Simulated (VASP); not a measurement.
# Rb3Br2Cl (I4/mmm) in VASP: single point with PBEsol

Aim: the single point of Rb3Br2Cl with PBEsol.

All numbers are computed with VASP 6.6.1; they aren't measurements. Logs are shortened: lines on timing, memory, paths and dates and some standing lists are left out, and cuts for length are marked.

**1. The cell of the first run**

It takes space group I4/mmm (No. 139, tetragonal). The conventional cell has a = 4.835 Å, b = 4.835 Å, c = 20.466 Å, α = 90.00°, β = 90.00°, γ = 90.00°. Rb (site symmetry 4mm) has 1 Cl at 3.35 Å and 5 Br at 3.42 to 3.47 Å within 4.4 Å. Rb (site symmetry 4/mmm) has 2 Br at 3.42 Å and 4 Cl at 3.42 Å within 4.5 Å. Br (site symmetry 4mm) has 6 Rb at 3.42 to 3.47 Å within 4.5 Å. Cl (site symmetry 4/mmm) has 6 Rb at 3.35 to 3.42 Å within 4.4 Å.

**2. Single point, PBEsol**

INCAR

```
PREC = Accurate
ENCUT = 520
EDIFF = 1E-6
ISMEAR = 0
SIGMA = 0.1
LREAL = Auto
LASPH = T
NELM = 80
ALGO = Normal
ISIF = 2
LWAVE = F
LCHARG = F
GGA = PS
NBANDS = 87
ISYM = 0
```

KPOINTS

```
Automatic mesh
0
Gamma
  2 2 2
  0.5 0.5 0.5
```

POSCAR

```
Rb3Br2Cl
1.0
   -4.8348844200     -4.8348844200      0.0000000000
   -2.4174422100     -2.4174422100     10.2329539100
   -9.6697688400      4.8348844200      0.0000000000
Rb Br Cl
9 6 3
Direct
    0.0030301467      0.3272730400      0.6666666667
    0.6696968133      0.3272730400      0.3333333333
    0.3363634800      0.3272730400      0.0000000000
    0.6666666667      0.0000000000      0.6666666667
    0.3333333333      0.0000000000      0.3333333333
    0.0000000000      0.0000000000      0.0000000000
    0.3303031867      0.6727269600      0.6666666667
    0.9969698533      0.6727269600      0.3333333333
    0.6636365200      0.6727269600      0.0000000000
    0.8335670667      0.6661992000      0.6666666667
    0.5002337333      0.6661992000      0.3333333333
    0.1669004000      0.6661992000      0.0000000000
    0.4997662667      0.3338008000      0.6666666667
    0.1664329333      0.3338008000      0.3333333333
    0.8330996000      0.3338008000      0.0000000000
    0.1666666667      0.0000000000      0.6666666667
    0.8333333333      0.0000000000      0.3333333333
    0.5000000000      0.0000000000      0.0000000000
```

Potentials or basis: VASP PAW PBE potentials, release 64 (Rb_sv, Br, Cl).

Command:

```sh
> cat potpaw_PBE.64/Rb_sv/POTCAR potpaw_PBE.64/Br/POTCAR potpaw_PBE.64/Cl/POTCAR > POTCAR
> mpirun -np 1 vasp_std > vasp.out
```

OUTCAR:

```text
PREC = Accurate
   ENCUT = 520
   EDIFF = 1E-6
   ISMEAR = 0
   LREAL = Auto
   LASPH = T
   NELM = 80
   ISIF = 2
   GGA = PS
   ISYM = 0

 ion  position               nearest neighbor table
   1  0.003  0.327  0.667-  16 3.35  15 3.42  13 3.42  13 3.42  14 3.42  10 3.47   6 4.79   4 4.79
                             4 4.79   5 4.79   3 4.83   3 4.83   2 4.83   2 4.83   9 4.92   7 4.92
   2  0.670  0.327  0.333-  17 3.35  15 3.42  14 3.42  14 3.42  13 3.42  11 3.47   6 4.79   5 4.79
                             5 4.79   4 4.79   3 4.83   3 4.83   1 4.83   1 4.83   9 4.92   8 4.92
   3  0.336  0.327  0.000-  18 3.35  14 3.42  13 3.42  15 3.42  15 3.42  12 3.47   4 4.79   5 4.79
                             6 4.79   6 4.79   2 4.83   1 4.83   1 4.83   2 4.83   8 4.92   7 4.92
   4  0.667  0.000  0.667-  10 3.42  13 3.42  18 3.42  16 3.42  16 3.42  17 3.42   3 4.79   9 4.79
                             7 4.79   1 4.79   1 4.79   7 4.79   2 4.79   8 4.79   6 4.83   6 4.83
   5  0.333  0.000  0.333-  11 3.42  14 3.42  18 3.42  17 3.42  17 3.42  16 3.42   3 4.79   9 4.79
                             2 4.79   8 4.79   8 4.79   2 4.79   7 4.79   1 4.79   6 4.83   4 4.83
   6  0.000  0.000  0.000-  12 3.42  15 3.42  16 3.42  17 3.42  18 3.42  18 3.42   7 4.79   8 4.79
                             1 4.79   2 4.79   3 4.79   9 4.79   9 4.79   3 4.79   4 4.83   5 4.83
   7  0.330  0.673  0.667-  16 3.35  12 3.42  10 3.42  10 3.42  11 3.42  13 3.47   6 4.79   4 4.79
                             4 4.79   5 4.79   9 4.83   9 4.83   8 4.83   8 4.83   3 4.92   1 4.92
   8  0.997  0.673  0.333-  17 3.35  12 3.42  11 3.42  11 3.42  10 3.42  14 3.47   6 4.79   5 4.79
                             5 4.79   4 4.79   9 4.83   9 4.83   7 4.83   7 4.83   3 4.92   2 4.92
   9  0.664  0.673  0.000-  18 3.35  11 3.42  10 3.42  12 3.42  12 3.42  15 3.47   5 4.79   4 4.79
                             6 4.79   6 4.79   7 4.83   8 4.83   8 4.83   7 4.83   1 4.92   2 4.92
  10  0.834  0.666  0.667-   4 3.42   9 3.42   7 3.42   7 3.42   8 3.42   1 3.47
  11  0.500  0.666  0.333-   5 3.42   9 3.42   8 3.42   8 3.42   7 3.42   2 3.47
  12  0.167  0.666  0.000-   6 3.42   7 3.42   8 3.42   9 3.42   9 3.42   3 3.47
  13  0.500  0.334  0.667-   4 3.42   3 3.42   1 3.42   1 3.42   2 3.42   7 3.47
  14  0.166  0.334  0.333-   5 3.42   3 3.42   2 3.42   2 3.42   1 3.42   8 3.47
  15  0.833  0.334  0.000-   6 3.42   2 3.42   1 3.42   3 3.42   3 3.42   9 3.47
  16  0.167  0.000  0.667-   1 3.35   7 3.35   6 3.42   4 3.42   4 3.42   5 3.42
  17  0.833  0.000  0.333-   2 3.35   8 3.35   6 3.42   5 3.42   5 3.42   4 3.42
  18  0.500  0.000  0.000-   3 3.35   9 3.35   5 3.42   4 3.42   6 3.42   6 3.42

IMPORTANT INFORMATION: All symmetrisations will be switched off!
NOSYMM: (Re-)initialisation of all symmetry stuff for point group C_1.

----------------------------------------------------------------------------------------

                                     Primitive cell

  volume of cell :     717.6199

  direct lattice vectors                    reciprocal lattice vectors
    -4.834884420 -4.834884420  0.000000000    -0.068943392 -0.137886785 -0.048861747
    -2.417442210 -2.417442210 10.232953910     0.000000000  0.000000000  0.097723493
    -9.669768840  4.834884420  0.000000000    -0.068943392  0.068943392  0.000000000

  length of vectors
     6.837559119 10.788948021 10.811130226     0.161720212  0.097723493  0.097500680

  position of ions in fractional coordinates (direct lattice)
     0.003030147  0.327273040  0.666666667
     0.669696813  0.327273040  0.333333333
     0.336363480  0.327273040  0.000000000
     0.666666667  0.000000000  0.666666667
     0.333333333  0.000000000  0.333333333
     0.000000000  0.000000000  0.000000000
[... 10 lines left out ...]
     0.833333333  0.000000000  0.333333333
     0.500000000  0.000000000  0.000000000

  ion indices of the primitive-cell ions
   primitive index   ion index
                 1           1
                 2           2
                 3           3
                 4           4
                 5           5
                 6           6
[... 10 lines left out ...]
                17          17
                18          18

----------------------------------------------------------------------------------------

 KPOINTS: Automatic mesh

Automatic generation of k-mesh.
 Grid dimensions read from file:
 generate k-points for:    2    2    2

 Generating k-lattice:

  Cartesian coordinates                     Fractional coordinates (reciprocal lattice)
    -0.034471696 -0.068943392 -0.024430873     0.500000000 -0.000000000  0.000000000
     0.000000000  0.000000000  0.048861747     0.000000000  0.500000000  0.000000000
    -0.034471696  0.034471696  0.000000000     0.000000000  0.000000000  0.500000000

  Length of vectors
     0.080860106  0.048861747  0.048750340

  Shift w.r.t. Gamma in fractional coordinates (k-lattice)
     0.500000000  0.500000000  0.500000000

 Subroutine IBZKPT returns following result:
 ===========================================

 Found     16 irreducible k-points:

 Following reciprocal coordinates:
            Coordinates               Weight
  0.250000  0.250000  0.250000      2.000000
  0.250000  0.000000  0.000000      2.000000
 -0.250000 -0.000000 -0.250000      2.000000
 -0.250000 -0.250000  0.000000      2.000000
 -0.250000  0.250000  0.250000      2.000000
 -0.250000  0.500000  0.500000      2.000000
[... 8 lines left out ...]
  0.250000  0.000000 -0.250000      2.000000
  0.250000  0.250000  0.500000      2.000000
   k-points           NKPTS =     16   k-points in BZ     NKDIM =     16   number of bands    NBANDS=     87
   number of dos      NEDOS =    301   number of ions     NIONS =     18
   total plane-waves  NPLWV = 345600
   dimension x,y,z NGX =    54 NGY =   80 NGZ =   80
   dimension x,y,z NGXF=   108 NGYF=  160 NGZF=  160
   ions per type =               9   6   3
   NGX,Y,Z   is equivalent  to a cutoff of  13.13, 12.33, 12.30 a.u.
   NGXF,Y,Z  is equivalent  to a cutoff of  26.26, 24.65, 24.60 a.u.
 SYSTEM =  unknown system
   PREC   = accura    normal or accurate (medium, high low for compatibility)
   ISTART =      0    job   : 0-new  1-cont  2-samecut
   ICHARG =      2    charge: 1-file 2-atom 10-const
   ISPIN  =      1    spin polarized calculation?
   LNONCOLLINEAR =      F non collinear calculations
   LSORBIT =      F    spin-orbit coupling
   LASPH  =      T    aspherical Exc in radial PAW
   ENCUT  =  520.0 eV  38.22 Ry    6.18 a.u.  12.71 20.06 20.10*2*pi/ulx,y,z
   NELM   =     80;   NELMIN=  2; NELMDL= -5     # of ELM steps
   EDIFF  = 0.1E-05   stopping-criterion for ELM
   LREAL  =      T    real-space projection
   EDIFFG = 0.1E-04   stopping-criterion for IOM
   NSW    =      0    number of steps for IOM
   IBRION =     -1    ionic relax: 0-MD 1-quasi-New 2-CG
   NFREE  =      0    steps in history (QN), initial steepest desc. (CG)
   ISIF   =      2    stress and relaxation
   ISYM   =      0    0-nonsym 1-usesym 2-fastsym
   POTIM  = 0.5000    time-step for ionic-motion
   TEBEG  =    0.0;   TEEND  =   0.0 temperature during run
   PSTRESS=    0.0 pullay stress
   NELECT =     144.0000    total number of electrons
   NUPDOWN=      -1.0000    fix difference up-down
   EMIN   =  10.00;   EMAX   =-10.00  energy-range for DOS
   EFERMI =   0.00;   METHOD = LEGACY
   ISMEAR =     0;   SIGMA  =   0.10  broadening in eV -4-tet -1-fermi 0-gaus
   EFERMI_NEDOS =   21; number of points for ismear=-14 and -15
   IALGO  =     38    algorithm
   IMIX   =      4    mixing-type and parameters
     AMIX     =   0.40;   BMIX     =  1.00
     AMIX_MAG =   1.60;   BMIX_MAG =  1.00
  volume/ion in A,a.u.               =      39.87       269.04
  Fermi-wavevector in a.u.,A,eV,Ry     =   0.958438  1.811186 12.498367  0.918604
  Thomas-Fermi vector in A             =   2.087546
   LORBIT       =      0    0 simple, 1 ext, 2 COOP (PROOUT), +10 PAW based schemes
   GGA     = PS    functional components
   LHFCALC =     F    Hartree Fock is set to
   AEXX    =    0.0000 exact exchange contribution
   IVDW    =     0    specifies the selected vdW correction
   LEPSILON=     F    determine dielectric tensor
   LRPA    =     F    only Hartree local field effects (RPA)
 non-spin polarized calculation
 Gauss-broadening in eV      SIGMA  =   0.10
  energy-cutoff  :      520.00
  volume of cell :      717.62
 maximum number of plane-waves:     19320
 NGX is ok and might be reduce to    50
   NGX = 25   NGY = 41   NGZ = 41

 number of electron     144.0000002 magnetization

 Free energy of the ion-electron system (eV)
  ---------------------------------------------------
  ext. energy  EPLUGINS =         0.00000000
  ---------------------------------------------------
  free energy    TOTEN  =       -58.72928312 eV

  energy without entropy =      -58.72928312  energy(sigma->0) =      -58.72928312

 E-fermi :  -1.5076     XC(G=0):  -7.3173

 val. band max:       -1.9777407806   @ k =   0.2500   0.0000   0.0000
 cond. band min:       2.9029138756   @ k =   0.2500   0.0000   0.0000
 fundamental gap:      4.8806546562
 Fermi energy:        -1.5076065401

 k-point     1 :       0.2500    0.2500    0.2500
  band No.  band energies     occupation
      1     -26.3138      2.00000
      2     -26.3110      2.00000
      3     -26.3102      2.00000
      4     -26.2227      2.00000
      5     -26.2185      2.00000
      6     -26.2184      2.00000
[... 76 lines left out ...]
     83       4.9945      0.00000
     84       5.0127      0.00000

 k-point     2 :       0.2500    0.0000    0.0000
  band No.  band energies     occupation
      1     -26.3138      2.00000
      2     -26.3110      2.00000
      3     -26.3102      2.00000
      4     -26.2227      2.00000
      5     -26.2185      2.00000
      6     -26.2184      2.00000
[... 1207 lines left out ...]
     83       4.9427      0.00000
     84       5.0213      0.00000

 k-point    16 :       0.2500    0.2500    0.5000
  band No.  band energies     occupation
      1     -26.3132      2.00000
      2     -26.3121      2.00000
      3     -26.3097      2.00000
      4     -26.2218      2.00000
      5     -26.2202      2.00000
      6     -26.2182      2.00000
[... 76 lines left out ...]
     83       4.9427      0.00000
     84       5.0213      0.00000
 [bands above 84 left out]

------------------------ aborting loop because EDIFF is reached ----------------------------------------

  FORCE on cell =-STRESS in cart. coord.  units (eV):
  Direction    XX          YY          ZZ          XY          YZ          ZX
  --------------------------------------------------------------------------------------
  -------------------------------------------------------------------------------------
  Total       -2.2891423     -2.2954125     -2.0147245     -0.2895730      0.0091945      0.0080938
  in kB       -5.1108002     -5.1247993     -4.4981278     -0.6465084      0.0205279      0.0180705
  external PRESSURE =      -4.9112424 kB  Pullay stress =       0.0000000 kB

 VOLUME and BASIS-vectors are now :
 -----------------------------------------------------------------------------
  energy-cutoff  :      520.00
  volume of cell :      717.62
      direct lattice vectors                 reciprocal lattice vectors
    -4.834884420 -4.834884420  0.000000000    -0.068943392 -0.137886785 -0.048861747
    -2.417442210 -2.417442210 10.232953910     0.000000000  0.000000000  0.097723493
    -9.669768840  4.834884420  0.000000000    -0.068943392  0.068943392  0.000000000

 POSITION                                       TOTAL-FORCE (eV/Angst)
 -----------------------------------------------------------------------------------
     -7.25233      2.41744      3.34897        -0.000103      0.000025     -0.018868
     -7.25233     -2.41744      3.34897        -0.000315     -0.000068     -0.018713
     -2.41744     -2.41744      3.34897         0.000199      0.000079     -0.018552
     -9.66977      0.00000      0.00000         0.000147     -0.000303     -0.000026
     -4.83488      0.00000      0.00000        -0.000148      0.000303      0.000026
      0.00000      0.00000      0.00000         0.000000     -0.000002      0.000000
[... 10 lines left out ...]
     -7.25233     -2.41744      0.00000        -0.000230     -0.000228     -0.000140
     -2.41744     -2.41744      0.00000        -0.000001      0.000001     -0.000000
 -----------------------------------------------------------------------------------
    total drift:                               -0.000003      0.000005     -0.000006

  FREE ENERGIE OF THE ION-ELECTRON SYSTEM (eV)
  ---------------------------------------------------
  free  energy   TOTEN  =       -58.7292831183 eV

  energy  without entropy=      -58.7292831183  energy(sigma->0) =      -58.72928312
```

It took 18 min on 1 thread of Intel Xeon 6975P-C (Granite Rapids), shared host; peak memory 1.1 GiB.

What came out:

| Quantity | Value |
| --- | --- |
| Free energy | -58.7293 eV |
| Pressure | -0.5 GPa |
| Largest force | 0.019 eV/Å |
| Band gap on the k mesh | 4.88 eV |

Forces in eV/Å, atoms in the order of the input:
```
Rb   0.000  0.000 -0.019
Rb   0.000  0.000 -0.019
Rb   0.000  0.000 -0.019
Rb   0.000  0.000  0.000
Rb   0.000  0.000  0.000
Rb   0.000  0.000  0.000
Rb   0.000  0.000  0.019
Rb   0.000  0.000  0.019
Rb   0.000  0.000  0.019
Br   0.003  0.002  0.006
Br  -0.002  0.002  0.002
Br  -0.002 -0.001  0.000
Br   0.002 -0.002 -0.002
Br  -0.003 -0.002 -0.006
Br   0.002  0.001  0.000
Cl   0.000  0.000  0.000
Cl   0.000  0.000  0.000
Cl   0.000  0.000  0.000
```

Stress tensor (GPa, compression positive):
```
-0.51 -0.06  0.00
-0.06 -0.51  0.00
 0.00  0.00 -0.45
```

Caveat: the PAW data sets were made with another functional, which shifts forces and pressure a little; a shifted mesh leaves out Γ, where band edges can lie. A k mesh can miss the band edges.
